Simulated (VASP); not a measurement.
# MgBr2 (P-1) in VASP: a series of runs, part 3 of 3

VASP 6.6.1. The steps go on from the part before.

### 4 Single point, PBEsol (strain +0.1125 x Voigt [0, 0, 0, 0, 0, 1], atoms carried along)

INCAR

```
SYSTEM = MgBr2
  ALGO = Fast
  EDIFF = 1E-6
  ENCUT = 520
  GGA = PS
  ISIF = 2
  ISMEAR = 0
  LASPH = .True.
  LCHARG = .False.
  LREAL = .False.
  LWAVE = .False.
  NBANDS = 15
  NELM = 100
  PREC = Accurate
  SIGMA = 0.05
```

KPOINTS

```
k-points
0
Gamma
  9 9 4
  0 0 0
```

POSCAR

```
MgBr2
1.0
    3.8100013907      0.2143125782      0.0000000000
   -1.7194005582      3.1924017037      0.0000000000
    0.0000000000      0.0000000000      6.2600000000
Mg Br
1 2
Direct
    0.0000000000      0.0000000000      0.0000000000
    0.3333333333      0.6666666667      0.2500000000
    0.6666666667      0.3333333333      0.7500000000
```

Potentials or basis: VASP PAW PBE potentials, release 64 (Mg, Br).

Launch:

```
> cat potpaw_PBE.64/Mg/POTCAR potpaw_PBE.64/Br/POTCAR > POTCAR
> mpirun -np 1 vasp_std > vasp.out
```

OUTCAR:

```text
SYSTEM = MgBr2
   EDIFF = 1E-6
   ENCUT = 520
   GGA = PS
   ISIF = 2
   ISMEAR = 0
   LASPH = .True.
   LREAL = .False.
   NELM = 100
   PREC = Accurate

 ion  position               nearest neighbor table
   1  0.000  0.000  0.000-   2 2.61   3 2.61   2 2.70   3 2.70   3 2.79   2 2.79
   2  0.333  0.667  0.250-   1 2.61   1 2.70   1 2.79
   3  0.667  0.333  0.750-   1 2.61   1 2.70   1 2.79

  Warning from LATTYP: Monoclinic adjustment (A1->A3, A2->A1, A3->A2)!
  LATTYP: Found a simple monoclinic cell.
 ALAT       =     3.6259849582
 B/A-ratio  =     1.7264274596
 C/A-ratio  =     1.0524103700
 COS(beta)  =    -0.4239944980

  Lattice vectors:

 A1 = (  -1.7194005582,   3.1924017037,   0.0000000000)
 A2 = (   0.0000000000,   0.0000000000,   6.2600000000)
 A3 = (   3.8100013907,   0.2143125782,   0.0000000000)

Analysis of symmetry for initial positions (statically):
=====================================================================
 Subroutine PRICEL returns:
 Original cell was already a primitive cell.

 Routine SETGRP: Setting up the symmetry group for a
 simple monoclinic supercell.

 Subroutine GETGRP returns: Found  2 space group operations
 (whereof  2 operations were pure point group operations)
 out of a pool of  4 trial point group operations.

The static configuration has the point symmetry S_2 .

Analysis of symmetry for dynamics (positions and initial velocities):
=====================================================================
 Subroutine PRICEL returns:
 Original cell was already a primitive cell.

 Routine SETGRP: Setting up the symmetry group for a
 simple monoclinic supercell.

 Subroutine GETGRP returns: Found  2 space group operations
 (whereof  2 operations were pure point group operations)
 out of a pool of  4 trial point group operations.

The dynamic configuration has the point symmetry S_2 .

 Subroutine INISYM returns: Found  2 space group operations
 (whereof  2 operations are pure point group operations),
 and found     1 'primitive' translations

----------------------------------------------------------------------------------------

                                     Primitive cell

  volume of cell :      78.4475

  direct lattice vectors                    reciprocal lattice vectors
     3.810001391  0.214312578  0.000000000     0.254749269  0.137205802  0.000000000
    -1.719400558  3.192401704  0.000000000    -0.017101849  0.304032876  0.000000000
     0.000000000  0.000000000  6.260000000     0.000000000  0.000000000  0.159744409

  length of vectors
     3.816024172  3.625984958  6.260000000     0.289348617  0.304513485  0.159744409

  position of ions in fractional coordinates (direct lattice)
     0.000000000  0.000000000  0.000000000
     0.333333333  0.666666667  0.250000000
     0.666666667  0.333333333  0.750000000

  ion indices of the primitive-cell ions
   primitive index   ion index
                 1           1
                 2           2
                 3           3

----------------------------------------------------------------------------------------

 KPOINTS: k-points

Automatic generation of k-mesh.
 Grid dimensions read from file:
 generate k-points for:    9    9    4

 Generating k-lattice:

  Cartesian coordinates                     Fractional coordinates (reciprocal lattice)
     0.028305474  0.015245089  0.000000000     0.111111111  0.000000000  0.000000000
[... 47 lines left out ...]
   NGX,Y,Z   is equivalent  to a cutoff of  12.20, 12.84, 12.75 a.u.
   NGXF,Y,Z  is equivalent  to a cutoff of  24.40, 25.68, 25.49 a.u.
 SYSTEM =  MgBr2
   PREC   = accura    normal or accurate (medium, high low for compatibility)
   ISTART =      0    job   : 0-new  1-cont  2-samecut
   ICHARG =      2    charge: 1-file 2-atom 10-const
   ISPIN  =      1    spin polarized calculation?
   LNONCOLLINEAR =      F non collinear calculations
   LSORBIT =      F    spin-orbit coupling
   LASPH  =      T    aspherical Exc in radial PAW
   ENCUT  =  520.0 eV  38.22 Ry    6.18 a.u.   7.10  6.74 11.64*2*pi/ulx,y,z
   NELM   =    100;   NELMIN=  2; NELMDL= -5     # of ELM steps
   EDIFF  = 0.1E-05   stopping-criterion for ELM
   LREAL  =      F    real-space projection
   EDIFFG = 0.1E-04   stopping-criterion for IOM
   NSW    =      0    number of steps for IOM
   IBRION =     -1    ionic relax: 0-MD 1-quasi-New 2-CG
   NFREE  =      0    steps in history (QN), initial steepest desc. (CG)
   ISIF   =      2    stress and relaxation
   ISYM   =      2    0-nonsym 1-usesym 2-fastsym
   POTIM  = 0.5000    time-step for ionic-motion
   TEBEG  =    0.0;   TEEND  =   0.0 temperature during run
   PSTRESS=    0.0 pullay stress
   NELECT =      16.0000    total number of electrons
   NUPDOWN=      -1.0000    fix difference up-down
   EMIN   =  10.00;   EMAX   =-10.00  energy-range for DOS
   EFERMI =   0.00;   METHOD = LEGACY
   ISMEAR =     0;   SIGMA  =   0.05  broadening in eV -4-tet -1-fermi 0-gaus
   EFERMI_NEDOS =   21; number of points for ismear=-14 and -15
   IALGO  =     68    algorithm
   IMIX   =      4    mixing-type and parameters
     AMIX     =   0.40;   BMIX     =  1.00
     AMIX_MAG =   1.60;   BMIX_MAG =  1.00
  volume/ion in A,a.u.               =      26.15       176.46
  Fermi-wavevector in a.u.,A,eV,Ry     =   0.963656  1.821045 12.634807  0.928632
  Thomas-Fermi vector in A             =   2.093220
   LORBIT       =      0    0 simple, 1 ext, 2 COOP (PROOUT), +10 PAW based schemes
   GGA     = PS    functional components
   LHFCALC =     F    Hartree Fock is set to
   AEXX    =    0.0000 exact exchange contribution
   IVDW    =     0    specifies the selected vdW correction
   LEPSILON=     F    determine dielectric tensor
   LRPA    =     F    only Hartree local field effects (RPA)
 non-spin polarized calculation
 RMM-DIIS sequential band-by-band and
 Gauss-broadening in eV      SIGMA  =   0.05
  energy-cutoff  :      520.00
  volume of cell :       78.45
 maximum number of plane-waves:      2130
   NGX = 15   NGY = 13   NGZ = 23

 number of electron      16.0000002 magnetization

 Free energy of the ion-electron system (eV)
  ---------------------------------------------------
  ext. energy  EPLUGINS =         0.00000000
  ---------------------------------------------------
  free energy    TOTEN  =        -9.85366881 eV

  energy without entropy =       -9.85366881  energy(sigma->0) =       -9.85366881

 E-fermi :   0.7204     XC(G=0):  -8.6752

 val. band max:        0.5155978799   @ k =   0.0000   0.0000   0.0000
 cond. band min:       4.3937858342   @ k =   0.0000   0.0000   0.0000
 fundamental gap:      3.8781879543
 Fermi energy:         0.7204275094

 k-point     1 :       0.0000    0.0000    0.0000
  band No.  band energies     occupation
      1     -13.5538      2.00000
      2     -12.9077      2.00000
      3      -3.2791      2.00000
      4      -0.3479      2.00000
      5       0.0216      2.00000
      6       0.1103      2.00000
      7       0.2971      2.00000
      8       0.5156      2.00000
      9       4.3938      0.00000
     10       6.0676      0.00000
     11       8.7154      0.00000
     12       9.7775      0.00000
     13       9.8692      0.00000
     14      10.1019      0.00000
[... 401 lines left out ...]
      2     -12.7116      2.00000
      3      -2.7599      2.00000
      4      -2.2318      2.00000
      5      -1.6795      2.00000
      6      -0.7678      2.00000
      7      -0.2017      2.00000
      8       0.0075      2.00000
      9       6.0566      0.00000
     10       6.7701      0.00000
     11       7.5755      0.00000
     12       9.1432      0.00000
     13       9.5664      0.00000
     14      10.3051      0.00000
     15      11.1424      0.00000

 [... further k-points ...]

------------------------ aborting loop because EDIFF is reached ----------------------------------------

  FORCE on cell =-STRESS in cart. coord.  units (eV):
  Direction    XX          YY          ZZ          XY          YZ          ZX
  --------------------------------------------------------------------------------------
  -------------------------------------------------------------------------------------
  Total       -0.1955453      0.0322261     -0.6997834     -1.1681542     -0.0912259      0.1212916
  in kB       -3.9937334      0.6581730    -14.2920751    -23.8578791     -1.8631576      2.4772078
  external PRESSURE =      -5.8758785 kB  Pullay stress =       0.0000000 kB

 VOLUME and BASIS-vectors are now :
 -----------------------------------------------------------------------------
  energy-cutoff  :      520.00
  volume of cell :       78.45
      direct lattice vectors                 reciprocal lattice vectors
     3.810001391  0.214312578  0.000000000     0.254749269  0.137205802  0.000000000
    -1.719400558  3.192401704  0.000000000    -0.017101849  0.304032876  0.000000000
     0.000000000  0.000000000  6.260000000     0.000000000  0.000000000  0.159744409

 POSITION                                       TOTAL-FORCE (eV/Angst)
 -----------------------------------------------------------------------------------
      0.00000      0.00000      0.00000         0.000000      0.000000      0.000000
      0.12373      2.19971      1.56500         0.017610     -0.027199     -0.380865
      1.96687      1.20701      4.69500        -0.017610      0.027199      0.380865
 -----------------------------------------------------------------------------------
    total drift:                                0.000000     -0.000000     -0.000000

  FREE ENERGIE OF THE ION-ELECTRON SYSTEM (eV)
  ---------------------------------------------------
  free  energy   TOTEN  =        -9.8536688089 eV

  energy  without entropy=       -9.8536688089  energy(sigma->0) =       -9.85366881
```

stdout:

```text
POSCAR found type information on POSCAR MgBr
 POSCAR found :  2 types and       3 ions
 scaLAPACK will be used
 -----------------------------------------------------------------------------
|                                                                             |
|                                                                             |
|     You enforced a specific xc type in the INCAR file but a different       |
|     I HOPE YOU KNOW WHAT YOU ARE DOING!                                     |
|                                                                             |
 -----------------------------------------------------------------------------

 LDA part: xc-table for (Slater+PW92), standard interpolation
 POSCAR, INCAR and KPOINTS ok, starting setup
 FFT: planning ... GRIDC
 FFT: planning ... GRID_SOFT
 FFT: planning ... GRID
 WAVECAR not read
 entering main loop
```

Run time: 1.9 min. Hardware: 1 thread of Intel Xeon Platinum 8259CL at 2.50GHz (Skylake/Cascade Lake), shared host; peak memory 0.32 GiB.

What came out:

```yaml
Free_energy: -9.8537 eV
Pressure: -0.6 GPa
Largest_force: 0.382 eV/Å
Band_gap_on_the_k_mesh: 3.88 eV, direct
```

Forces in eV/Å, atoms in the order of the input:
```
Mg   0.000  0.000  0.000
Br   0.018 -0.027 -0.381
Br  -0.018  0.027  0.381
```

Caveat: the PAW data sets were made with another functional, which shifts forces and pressure a little; the cell's inner coordinates are idealised or old, which leaves forces on the atoms.

### 5 Overview

| cell | further INCAR settings | gap on the mesh (eV) | pressure (GPa) | largest force (eV/Å) |
| --- | --- | --- | --- | --- |
| strain -0.1500 x Voigt [0, 0, 0, 0, 0, 1], atoms carried along | ALGO = Fast; EDIFF = 1e-07; NBANDS = 15 | 3.76 | -0.3 | 0.36 |
| strain +0.1312 x Voigt [0, 0, 0, 0, 0, 1], atoms carried along | ALGO = Fast; EDIFF = 1e-07; NBANDS = 15 | 3.82 | -0.4 | 0.37 |
| strain +0.1125 x Voigt [0, 0, 0, 0, 0, 1], atoms carried along | ALGO = Fast; EDIFF = 1e-06; NBANDS = 15 | 3.88 | -0.6 | 0.38 |

Alike in all rows: task single point; level PBEsol; potentials or basis VASP PAW PBE potentials, release 64 (Mg, Br); no spin polarisation; k mesh 9 × 9 × 4; cutoff (eV) 520; smearing gaussian 0.05 eV.

Caveats: the PAW data sets were made with another functional, which shifts forces and pressure a little; the cell's inner coordinates are idealised or old, which leaves forces on the atoms.

Total energies depend on the potentials used, so only differences within one code and one set of settings carry meaning.
